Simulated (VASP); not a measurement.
# KCo2As2 (I4/mmm) in VASP: notebook, part 2 of 2

VASP 6.6.1. Earlier steps stand in the parts before.

**5. Single point, PBEsol (19.17 Å³/atom)**

This run uses another cell than the first one, of 19.17 Å³/atom.

INCAR

```
SYSTEM = KCo2As2
PREC = Accurate
ENCUT = 520
EDIFF = 1E-7
ISMEAR = 0
SIGMA = 0.1
LREAL = .False.
LASPH = .True.
NELM = 60
ALGO = Fast
ISIF = 2
LWAVE = .False.
LCHARG = .False.
GGA = PS
NBANDS = 26
```

KPOINTS

```
Automatic mesh
0
Gamma
  14 14 14
  0 0 0
```

POSCAR

```
KCo2As2
1.0
   -1.8689405027      1.8689405027      6.8588275281
    1.8689405027     -1.8689405027      6.8588275281
    1.8689405027      1.8689405027     -6.8588275281
K Co As
1 2 2
Direct
    0.0000000000      0.0000000000      0.0000000000
    0.7500000000      0.2500000000      0.5000000000
    0.2500000000      0.7500000000      0.5000000000
    0.3461327086      0.3461327086      0.0000000000
    0.6538672914      0.6538672914      0.0000000000
```

Potentials or basis: VASP PAW PBE potentials, release 64 (K_sv, Co, As).

Started as:

```bash
$ cat potpaw_PBE.64/K_sv/POTCAR potpaw_PBE.64/Co/POTCAR potpaw_PBE.64/As/POTCAR > POTCAR
$ mpirun -np 1 vasp_std > vasp.out
```

OUTCAR:

```text
SYSTEM = KCo2As2
   PREC = Accurate
   ENCUT = 520
   EDIFF = 1E-7
   ISMEAR = 0
   LREAL = .False.
   LASPH = .True.
   NELM = 60
   ISIF = 2
   GGA = PS

 ion  position               nearest neighbor table
   1  0.000  0.000  0.000-
   2  0.750  0.250  0.500-   4 2.29   5 2.29   4 2.29   5 2.29   3 2.64   3 2.64   3 2.64   3 2.64

   3  0.250  0.750  0.500-   4 2.29   5 2.29   4 2.29   5 2.29   2 2.64   2 2.64   2 2.64   2 2.64

   4  0.346  0.346  0.000-   3 2.29   2 2.29   2 2.29   3 2.29
   5  0.654  0.654  0.000-   3 2.29   2 2.29   2 2.29   3 2.29

  LATTYP: Found a body centered tetragonal cell.
 ALAT       =     3.7378810054
 C/A-ratio  =     3.6699014860

  Lattice vectors:

 A1 = (  -1.8689405027,   1.8689405027,   6.8588275281)
 A2 = (   1.8689405027,  -1.8689405027,   6.8588275281)
 A3 = (   1.8689405027,   1.8689405027,  -6.8588275281)

Analysis of symmetry for initial positions (statically):
=====================================================================
 Subroutine PRICEL returns:
 Original cell was already a primitive cell.

 Routine SETGRP: Setting up the symmetry group for a
 body centered tetragonal supercell.

 Subroutine GETGRP returns: Found 16 space group operations
 (whereof 16 operations were pure point group operations)
 out of a pool of 16 trial point group operations.

The static configuration has the point symmetry D_4h.

Analysis of symmetry for dynamics (positions and initial velocities):
=====================================================================
 Subroutine PRICEL returns:
 Original cell was already a primitive cell.

 Routine SETGRP: Setting up the symmetry group for a
 body centered tetragonal supercell.

 Subroutine GETGRP returns: Found 16 space group operations
 (whereof 16 operations were pure point group operations)
 out of a pool of 16 trial point group operations.

The dynamic configuration has the point symmetry D_4h.

 Subroutine INISYM returns: Found 16 space group operations
 (whereof 16 operations are pure point group operations),
 and found     1 'primitive' translations

----------------------------------------------------------------------------------------

                                     Primitive cell

  volume of cell :      95.8299

  direct lattice vectors                    reciprocal lattice vectors
    -1.868940503  1.868940503  6.858827528     0.000000000  0.267531256  0.072898757
     1.868940503 -1.868940503  6.858827528     0.267531256  0.000000000  0.072898757
     1.868940503  1.868940503 -6.858827528     0.267531256  0.267531256  0.000000000

  length of vectors
     7.350468847  7.350468847  7.350468847     0.277285416  0.277285416  0.378346331

  position of ions in fractional coordinates (direct lattice)
     0.000000000  0.000000000  0.000000000
     0.750000000  0.250000000  0.500000000
     0.250000000  0.750000000  0.500000000
     0.346132709  0.346132709  0.000000000
     0.653867291  0.653867291  0.000000000

  ion indices of the primitive-cell ions
   primitive index   ion index
                 1           1
                 2           2
                 3           3
                 4           4
                 5           5

[... 29 lines left out ...]
  0.071429  0.000000 -0.000000      8.000000
  0.142857  0.000000  0.000000      8.000000
  0.214286 -0.000000  0.000000      8.000000
  0.285714  0.000000 -0.000000      8.000000
  0.357143  0.000000  0.000000      8.000000
[... 16 lines left out ...]
  0.214286  0.142857  0.000000     16.000000
  0.285714  0.142857 -0.000000     16.000000
 [... further k-points ...]
   k-points           NKPTS =    244   k-points in BZ     NKDIM =    244   number of bands    NBANDS=     26
   number of dos      NEDOS =    301   number of ions     NIONS =      5
   total plane-waves  NPLWV = 175616
   dimension x,y,z NGX =    56 NGY =   56 NGZ =   56
   dimension x,y,z NGXF=   112 NGYF=  112 NGZF=  112
   ions per type =               1   2   2
   NGX,Y,Z   is equivalent  to a cutoff of  12.67, 12.67, 12.67 a.u.
   NGXF,Y,Z  is equivalent  to a cutoff of  25.33, 25.33, 25.33 a.u.
 SYSTEM =  KCo2As2
   PREC   = accura    normal or accurate (medium, high low for compatibility)
   ISTART =      0    job   : 0-new  1-cont  2-samecut
   ICHARG =      2    charge: 1-file 2-atom 10-const
   ISPIN  =      1    spin polarized calculation?
   LNONCOLLINEAR =      F non collinear calculations
   LSORBIT =      F    spin-orbit coupling
   LASPH  =      T    aspherical Exc in radial PAW
   ENCUT  =  520.0 eV  38.22 Ry    6.18 a.u.  13.67 13.67 13.67*2*pi/ulx,y,z
   NELM   =     60;   NELMIN=  2; NELMDL= -5     # of ELM steps
   EDIFF  = 0.1E-06   stopping-criterion for ELM
   LREAL  =      F    real-space projection
   EDIFFG = 0.1E-05   stopping-criterion for IOM
   NSW    =      0    number of steps for IOM
   IBRION =     -1    ionic relax: 0-MD 1-quasi-New 2-CG
   NFREE  =      0    steps in history (QN), initial steepest desc. (CG)
   ISIF   =      2    stress and relaxation
   ISYM   =      2    0-nonsym 1-usesym 2-fastsym
   POTIM  = 0.5000    time-step for ionic-motion
   TEBEG  =    0.0;   TEEND  =   0.0 temperature during run
   PSTRESS=    0.0 pullay stress
   NELECT =      37.0000    total number of electrons
   NUPDOWN=      -1.0000    fix difference up-down
   EMIN   =  10.00;   EMAX   =-10.00  energy-range for DOS
   EFERMI =   0.00;   METHOD = LEGACY
   ISMEAR =     0;   SIGMA  =   0.10  broadening in eV -4-tet -1-fermi 0-gaus
   EFERMI_NEDOS =   21; number of points for ismear=-14 and -15
   IALGO  =     68    algorithm
   IMIX   =      4    mixing-type and parameters
     AMIX     =   0.40;   BMIX     =  1.00
     AMIX_MAG =   1.60;   BMIX_MAG =  1.00
  volume/ion in A,a.u.               =      19.17       129.34
  Fermi-wavevector in a.u.,A,eV,Ry     =   1.192088  2.252720 19.334896  1.421075
  Thomas-Fermi vector in A             =   2.328135
   LORBIT       =      0    0 simple, 1 ext, 2 COOP (PROOUT), +10 PAW based schemes
   GGA     = PS    functional components
   LHFCALC =     F    Hartree Fock is set to
   AEXX    =    0.0000 exact exchange contribution
   IVDW    =     0    specifies the selected vdW correction
   LEPSILON=     F    determine dielectric tensor
   LRPA    =     F    only Hartree local field effects (RPA)
 non-spin polarized calculation
 RMM-DIIS sequential band-by-band and
 Gauss-broadening in eV      SIGMA  =   0.10
  energy-cutoff  :      520.00
  volume of cell :       95.83
 maximum number of plane-waves:      2603
   NGX = 27   NGY = 27   NGZ = 27

 number of electron      37.0000004 magnetization

 Free energy of the ion-electron system (eV)
  ---------------------------------------------------
  ext. energy  EPLUGINS =         0.00000000
  ---------------------------------------------------
  free energy    TOTEN  =       -28.89031444 eV

  energy without entropy =      -28.88046837  energy(sigma->0) =      -28.88539141

 E-fermi :   5.0501     XC(G=0): -10.1984

 val. band max:        5.0464910973   @ k =   0.2143   0.2143   0.1429
 cond. band min:       5.0509342900   @ k =   0.5000   0.2143   0.0714
 fundamental gap:      0.0044431928
 Fermi energy:         5.0501308234

 k-point     1 :       0.0000    0.0000    0.0000
  band No.  band energies     occupation
      1     -25.8098      2.00000
      2      -9.4622      2.00000
      3      -9.2792      2.00000
      4      -9.2792      2.00000
      5      -7.7763      2.00000
      6      -6.0520      2.00000
[... 685 lines left out ...]
     25      10.5615      0.00000
     26      10.7730      0.00000

 [... further k-points ...]

------------------------ aborting loop because EDIFF is reached ----------------------------------------

  FORCE on cell =-STRESS in cart. coord.  units (eV):
  Direction    XX          YY          ZZ          XY          YZ          ZX
  --------------------------------------------------------------------------------------
  -------------------------------------------------------------------------------------
  Total       -0.6658035     -0.6658035     -0.6574667      0.0000000     -0.0000000      0.0000000
  in kB      -11.1315556    -11.1315556    -10.9921718      0.0000000     -0.0000000      0.0000000
  external PRESSURE =     -11.0850943 kB  Pullay stress =       0.0000000 kB

 VOLUME and BASIS-vectors are now :
 -----------------------------------------------------------------------------
  energy-cutoff  :      520.00
  volume of cell :       95.83
      direct lattice vectors                 reciprocal lattice vectors
    -1.868940503  1.868940503  6.858827528     0.000000000  0.267531256  0.072898757
     1.868940503 -1.868940503  6.858827528     0.267531256  0.000000000  0.072898757
     1.868940503  1.868940503 -6.858827528     0.267531256  0.267531256  0.000000000

 POSITION                                       TOTAL-FORCE (eV/Angst)
 -----------------------------------------------------------------------------------
      0.00000      0.00000      0.00000        -0.000000     -0.000000      0.000000
      0.00000      1.86894      3.42941        -0.000000     -0.000000      0.000000
      1.86894      0.00000      3.42941        -0.000000     -0.000000      0.000000
      0.00000      0.00000      4.74813         0.000000      0.000000      0.025285
      0.00000      0.00000      8.96953         0.000000      0.000000     -0.025285
 -----------------------------------------------------------------------------------
    total drift:                               -0.000000     -0.000000      0.000000

  FREE ENERGIE OF THE ION-ELECTRON SYSTEM (eV)
  ---------------------------------------------------
  free  energy   TOTEN  =       -28.8903144407 eV

  energy  without entropy=      -28.8804683720  energy(sigma->0) =      -28.88539141
```

OSZICAR:

```text
N       E                     dE             d eps       ncg     rms          rms(c)
DAV:   1     0.270314639514E+03    0.27031E+03   -0.15941E+04 12688   0.143E+03
DAV:   2    -0.903672040172E+01   -0.27935E+03   -0.26730E+03 12730   0.330E+02
DAV:   3    -0.312632148676E+02   -0.22226E+02   -0.21737E+02 15582   0.108E+02
[... 16 lines left out ...]
RMM:  20    -0.288903134226E+02   -0.40041E-06   -0.59752E-06 19061   0.975E-03    0.156E-03
RMM:  21    -0.288903137983E+02   -0.37564E-06   -0.33403E-06 15896   0.741E-03    0.162E-03
RMM:  22    -0.288903140719E+02   -0.27362E-06   -0.21134E-06 15313   0.625E-03    0.188E-03
RMM:  23    -0.288903143481E+02   -0.27626E-06   -0.14552E-06 15295   0.529E-03    0.626E-04
RMM:  24    -0.288903144407E+02   -0.92546E-07   -0.93915E-07 12146   0.428E-03
   1 F= -.28890314E+02 E0= -.28885391E+02  d E =-.984607E-02
```

Run time: 36 min. Hardware: 1 thread of Intel Xeon 6975P-C (Granite Rapids), shared host; peak memory 0.91 GiB.

Results:

* Free energy: -28.8903 eV
* Pressure: -1.1 GPa
* Largest force: 0.025 eV/Å
* Band gap on the k mesh: zero (an odd number of electrons rules out a gap without spin polarisation)

Forces on the atoms (eV/Å):
```
K    0.000  0.000  0.000
Co   0.000  0.000  0.000
Co   0.000  0.000  0.000
As   0.000  0.000  0.025
As   0.000  0.000 -0.025
```

Levels at points of the mesh, in eV from the Fermi level:
```csv
k point,band 15,band 16,band 17,band 18,band 19,band 20,band 21,band 22
"(0.00, 0.00, 0.00)",-1.37,-0.85,-0.39,-0.39,-0.23,1.77,2.68,2.68
"(0.50, 0.00, 0.00)",-1.75,-1.73,-1.49,-1.40,0.68,0.69,1.74,2.00
"(0.50, 0.50, 0.00)",-2.33,-1.95,-1.22,-1.15,-1.10,-1.10,0.20,0.22
"(0.50, 0.50, 0.50)",-0.85,-0.60,-0.45,-0.35,-0.35,-0.23,2.59,2.59
```

Caveat: the PAW data sets were made with another functional, which shifts forces and pressure a little; the run has no spin polarisation. Spin polarisation is off, so any magnetic state and its effect on volume and gap are missing.

**6. The runs side by side**

```tsv
cell	further INCAR settings	gap on the mesh (eV)	pressure (GPa)	largest force (eV/Å)
a = 6.838 Å, angles 149.0, 149.0, 44.4°, 5 atoms, atomic positions A	ALGO = Fast; EDIFF = 1e-06; NBANDS = 26	none	6.2	0.02
a = 6.979 Å, angles 149.5, 149.5, 43.7°, 5 atoms, atomic positions B	ALGO = Fast; EDIFF = 1e-07; NBANDS = 26	none	3.9	0.02
a = 7.233 Å, angles 150.2, 150.2, 42.6°, 5 atoms, atomic positions C	ALGO = Fast; EDIFF = 1e-06; NBANDS = 26	none	0.3	0.02
a = 7.350 Å, angles 150.5, 150.5, 42.1°, 5 atoms, atomic positions D	ALGO = Fast; EDIFF = 1e-07; NBANDS = 26	none	-1.1	0.03
```

Alike in all rows: task single point; level PBEsol; potentials or basis VASP PAW PBE potentials, release 64 (K_sv, Co, As); no spin polarisation; k mesh 14 × 14 × 14; cutoff (eV) 520; smearing gaussian 0.1 eV.

Caveats: the PAW data sets were made with another functional, which shifts forces and pressure a little; the run has no spin polarisation; the cell stands under pressure (at least some runs).

Total energies depend on the potentials used, so only differences within one code and one set of settings carry meaning.

The gap in the log of VASP goes by the Fermi energy; the results here count the filled bands.